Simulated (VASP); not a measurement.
Set up this calculation in VASP 6.6.1, as the native input.

| Item | Value |
| --- | --- |
| Task | single point |
| Functional | PBEsol |
| Potentials or basis | VASP PAW PBE potentials, release 64 (Ti_sv, Sn_d) |
| Cutoff | 520 eV |
| k mesh | 4 × 4 × 4 |
| Occupations | fermi-dirac, width 0.15 eV |
| Spin | no spin polarisation |
| Dipole correction | no |
| Further INCAR settings | ALGO = Fast; EDIFF = 1e-06; NBANDS = 33 |

The structure of Ti3Sn lies in POSCAR:

```
Ti3Sn
1.0
    0.0000000000      3.3052000000      3.3052000000
    3.3052000000      0.0000000000      3.3052000000
    3.3052000000      3.3052000000      0.0000000000
Ti Sn
3 1
Direct
    0.7500000000      0.7500000000      0.7500000000
    0.2500000000      0.2500000000      0.2500000000
    0.0000000000      0.0000000000      0.0000000000
    0.5000000000      0.5000000000      0.5000000000
```

Measurements of this composition are mostly on another form, of space group No. 194.

The input as run:

INCAR

```
SYSTEM = Ti3Sn
PREC = Accurate
ENCUT = 520
EDIFF = 1E-6
ISMEAR = -1
SIGMA = 0.15
LREAL = .FALSE.
LASPH = .TRUE.
NELM = 100
ALGO = Fast
ISIF = 2
LWAVE = .FALSE.
LCHARG = .FALSE.
GGA = PS
NBANDS = 33
```

KPOINTS

```
regular mesh
0
G
  4 4 4
  0 0 0
```

Potentials or basis: VASP PAW PBE potentials, release 64 (Ti_sv, Sn_d).

Command:

```sh
$ cat potpaw_PBE.64/Ti_sv/POTCAR potpaw_PBE.64/Sn_d/POTCAR > POTCAR
$ mpirun -np 1 vasp_std > vasp.out
```

Results of the run:

```
Pressure               : -4.8 GPa
Band gap on the k mesh : none (metal or under the smearing width)
```

Caveat: the k mesh is coarse (spacing up to 0.41 Å⁻¹), so the values aren't converged; the PAW data sets were made with another functional, which shifts forces and pressure a little.

Run time: 120 s on 1 thread of Intel(R) Xeon(R) Platinum 8259CL CPU @ 2.50GHz (Skylake/Cascade Lake) (shared host), peak memory 0.2 GiB.
